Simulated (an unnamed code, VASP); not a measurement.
# NiO in two plane-wave programs, part 3 of 3

Aim: how closely do two programs agree when they are given the same cell, functional and k mesh? The cell is taken from a series of runs on this material, whose earlier steps may have relaxed, scaled, displaced or heated it; both programs get it as it stands.

VASP 6.6.1 and the unnamed code.

So far. Step 7 (VASP: single point, LDA, DFT+U, pair 2): The run ends at a pressure of -12.21 GPa.

## Step 8: Side by side

What differs besides the data sets and the points named for the pairs above, as far as they apply: the data sets hold 48 valence electrons in the unnamed code (on its default PAW (the set named soft_2) files) and 32 in VASP. Total energies have different zeros and are not compared.

The two programs side by side:

```csv
quantity,unnamed code,VASP,difference
total moment (μB),3.87,3.90,-0.04
moment on Ni1 (μB),1.54,1.60,-0.05
moment on Ni2 (μB),1.54,1.60,-0.05
moment on O3 (μB),0.33,0.31,+0.02
moment on O4 (μB),0.33,0.31,+0.02
```

## Step 9: unnamed code: single point, LDA, DFT+U, pair 3

A single point takes one fixed geometry, so differences don't come from the geometry; what else differs is listed under the comparison.

The cell is taken from a series of runs on this material, whose earlier steps may have relaxed, scaled, displaced or heated it; both programs get it as it stands.

Contents of input.yaml:

```yaml
crystal:
  lattice:
    - [0.0, -2.085901641, -2.085901641]
    - [-2.085901641, 0.0, -2.085901641]
    - [2.085901641, 2.085901641, -4.171803282]
  atoms:
    - { symbol: Ni, position: [0.5, 0.5, 0.5], spin: 2.0 }
    - { symbol: Ni, position: [0.0, 0.0, 0.0], spin: 2.0 }
    - { symbol: O, position: [0.75, 0.75, 0.75] }
    - { symbol: O, position: [0.25, 0.25, 0.25] }
magnetization:
  spin_polarized: true
kpoints:
  mp_grid: { grid: [9, 9, 9] }
hamiltonian:
  xc: lda
  hubbard:
    sites:
      - { species: Ni, l: d, u_eff: 3.96 }
      - { site: 0, l: d, u_eff: 3.96, starting_ns: [{ spin: up, occupation_matrix: ni1_major }, { spin: down, occupation_matrix: ni1_minor }] }
      - { site: 1, l: d, u_eff: 3.96, starting_ns: [{ spin: up, occupation_matrix: ni1_major }, { spin: down, occupation_matrix: ni1_minor }] }
    projectors: ortho-atomic
    occupation_matrices:
      ni1_major:
        matrix:
          - [0.997, 0.0, 0.0, 0.0, 0.0]
          - [0.0, 0.998, 0.0, 0.0, 0.0]
          - [0.0, 0.0, 0.998, 0.0, 0.0]
          - [0.0, 0.0, 0.0, 0.997, 0.0]
          - [0.0, 0.0, 0.0, 0.0, 0.998]
      ni1_minor:
        matrix:
          - [0.199, 0.0, 0.0, 0.0, 0.0]
          - [0.0, 0.995, 0.0, 0.0, 0.0]
          - [0.0, 0.0, 0.995, 0.0, 0.0]
          - [0.0, 0.0, 0.0, 0.199, 0.0]
          - [0.0, 0.0, 0.0, 0.0, 0.995]
scf:
  occupations: { method: fermi_dirac, width: 0.05 }
output:
  eigenvalues: true
```

Started as:

```console
> dft run input.yaml --threads 4 --pin off --max-ram 8192MiB --backend cpu --events-out ev --progress --plain --runs-dir out
```

Numbers of over 12 decimals in the logs are rounded to 6 here.

The program printed:

```text
[...]
Crystal: 4 atoms, lattice volume = 36.303 Å³
Basis set: ecut = 420 eV, 683 PW (Γ)
Bands: 32, of which v1, the nominal top of the filled ones, is band 24 counted from 1 (23 counted from 0)
Symmetry: 24 space group operations
[...]
k-points: 85 of 729
[...]
Starting moments: Σ|m| = 4 μB on 2 of 4 sites
[...]
k-point 1 ↑: bands = [... 20 lower, 10.8046, 11.1523, 11.4310, 11.4310, 13.6093, 13.6093, 15.8599, 19.5214, ... 4 higher]
  k-point 2 ↑: bands = [... 20 lower, 10.7205, 10.8167, 11.7196, 11.7196, 13.4492, 13.4492, 16.4644, 19.4299, ... 4 higher]
  k-point 84 ↓: bands = [... 20 lower, 11.8099, 11.8864, 15.1606, 15.2283, 16.0122, 16.1233, 23.0480, 23.1909, ... 4 higher]
Occupation matrices written to <dir>
[key lines of the parts left out:]
SCF converged after 11 iterations
Magnetization: 3.9998 μB (25.9999 up, 22.0001 down)
Free energy (F): -12652.081732 eV
Fermi energy:    13.936339 eV
```

The job ended after 3 s (4 threads of Arm Neoverse V2, shared host; peak memory 0.43 GiB).

## Step 10: VASP: single point, LDA, DFT+U, pair 3

The same cell, functional (in two slightly different forms), mesh and smearing now go to VASP, with its own data sets.

Contents of INCAR:

```
SYSTEM = NiO
PREC = Accurate
ENCUT = 520
EDIFF = 1E-06
NELM = 200
ISMEAR = -1
SIGMA = 0.05
LREAL = .FALSE.
ALGO = Normal
GGA = PW92
NBANDS = 27
ISPIN = 2
MAGMOM = 1.63 1.63 0.3 0.3
LDAU = .TRUE.
LDAUTYPE = 2
LDAUL = 2 -1
LDAUU = 3.96 0
LDAUJ = 0 0
LDAUPRINT = 1
LASPH = .TRUE.
LMAXMIX = 4
LORBIT = 11
LWAVE = .FALSE.
LCHARG = .FALSE.
ISIF = 2
GGA_COMPAT = .FALSE.
KPAR = 2
```

Contents of POSCAR:

```
NiO
1.0
    0.0000000000     -2.0859016410     -2.0859016410
   -2.0859016410      0.0000000000     -2.0859016410
    2.0859016410      2.0859016410     -4.1718032820
Ni O
2 2
Direct
    0.5000000000      0.5000000000      0.5000000000
    0.0000000000      0.0000000000      0.0000000000
    0.7500000000      0.7500000000      0.7500000000
    0.2500000000      0.2500000000      0.2500000000
```

Contents of KPOINTS:

```
Automatic mesh
0
Gamma
9 9 9
0 0 0
```

PAW data sets: Ni and O (LDA family, release 64).

Started as:

```console
> mpirun -np 2 vasp_std
```

The program printed:

```text
[... set-up lines as in an earlier step ...]
 entering main loop
       N       E                     dE             d eps       ncg     rms          rms(c)
DAV:   1     0.250796262323E+03    0.25080E+03   -0.14909E+04  9652   0.156E+03
DAV:   2     0.753920241023E+00   -0.25004E+03   -0.22474E+03  9421   0.341E+02
DAV:   3    -0.251495475338E+02   -0.25903E+02   -0.24678E+02 10152   0.120E+02
DAV:   4    -0.256786277812E+02   -0.52908E+00   -0.52722E+00  9815   0.174E+01
[...]
DAV:  13    -0.240899500557E+02   -0.45281E-04   -0.10307E-04 12199   0.260E-01    0.187E-02
DAV:  14    -0.240899534667E+02   -0.34111E-05   -0.46075E-05 12865   0.743E-02    0.592E-03
DAV:  15    -0.240899536774E+02   -0.21069E-06   -0.28924E-06  7466   0.178E-02
   1 F= -.24089954E+02 E0= -.24089947E+02  d E =-.130351E-04  mag=     3.9998
```

From OUTCAR (step 10):

```text
  Total       -3.0562276     -3.0562276     -3.0562276     -0.0002314      0.0002314      0.0002314
  in kB     -134.8822519   -134.8822519   -134.8822519     -0.0102127      0.0102127      0.0102127
  external PRESSURE =    -134.8822519 kB  Pullay stress =       0.0000000 kB

 POSITION                                       TOTAL-FORCE (eV/Angst)
 -----------------------------------------------------------------------------------
      0.00000      0.00000     -4.17180        -0.000000     -0.000000     -0.000000
      0.00000      0.00000      0.00000        -0.000000     -0.000000     -0.000000
      0.00000      0.00000     -6.25770        -0.000000      0.000000      0.000000
      0.00000      0.00000     -2.08590         0.000000      0.000000      0.000000
 -----------------------------------------------------------------------------------
    total drift:                               -0.000000     -0.000000      0.000000

  FREE ENERGIE OF THE ION-ELECTRON SYSTEM (eV)
  ---------------------------------------------------
  free  energy   TOTEN  =       -24.0899536774 eV

  energy  without entropy=      -24.0899406423  energy(sigma->0) =      -24.08994716

 magnetization (x)
# of ion       s       p       d       tot
------------------------------------------
    1        0.010   0.015   1.677   1.702
    2        0.010   0.015   1.677   1.702
    3        0.025   0.242   0.000   0.266
    4        0.025   0.242   0.000   0.266
--------------------------------------------------
tot          0.070   0.513   3.354   3.936

[... 2 parts as in an earlier step ...]

[... 1 further part left out ...]
[key lines of the parts left out:]
E-fermi :   7.3404
```

The run ends at a pressure of -13.49 GPa.

## Step 11: Comparison

What differs besides the data sets and the points named for the pairs above, as far as they apply: the data sets hold 48 valence electrons in the unnamed code (on its default PAW (the set named soft_2) files) and 32 in VASP. Total energies have different zeros and are not compared.

Compared:

```csv
quantity,unnamed code,VASP,difference
total moment (μB),4.00,4.00,0.00
moment on Ni1 (μB),1.63,1.70,-0.07
moment on Ni2 (μB),1.63,1.70,-0.07
moment on O3 (μB),0.30,0.27,+0.03
moment on O4 (μB),0.30,0.27,+0.03
```

## Step 12: Outcome

```
difference in gap on the k mesh (single point, LDA, DFT+U, pair 1) : -1.4 eV
difference in total moment (single point, LDA, DFT+U, pair 2)      : -0.036 μB
difference in total moment (single point, LDA, DFT+U, pair 3)      : -4.0e-5 μB
```

What this shows: The difference in gap on the k mesh is -1.4 eV (single point, LDA, DFT+U, pair 1). The data sets hold unlike numbers of valence electrons (48 in the unnamed code and 32 in VASP), so part of the differences may come from the potentials. Single point, LDA, DFT+U, pair 1, VASP with the data sets Ni_sv_GW and O: the difference in gap on the k mesh goes from -1.4 to -0.36 eV. Pairs 2 and 3 hold one cell, so they aren't independent. 5 further pairs of this series are not shown here. How closely two codes agree says nothing of how well the functional describes the real material.

[Lines on the potential files, build, host, timing and source positions are cut from VASP's logs without a mark.]

[Logs are printed without paths, hosts, clocks, repeated set-up lines and the standing remarks that a program may print on its own settings, such as how far it seeks lower states.]

[Hosts, paths, dates, database ids (printed as entryN), source tags and the programs' standing remarks are cut or masked in the printed files.]

[VASP runs that did not converge can be left out without a line of their own.]
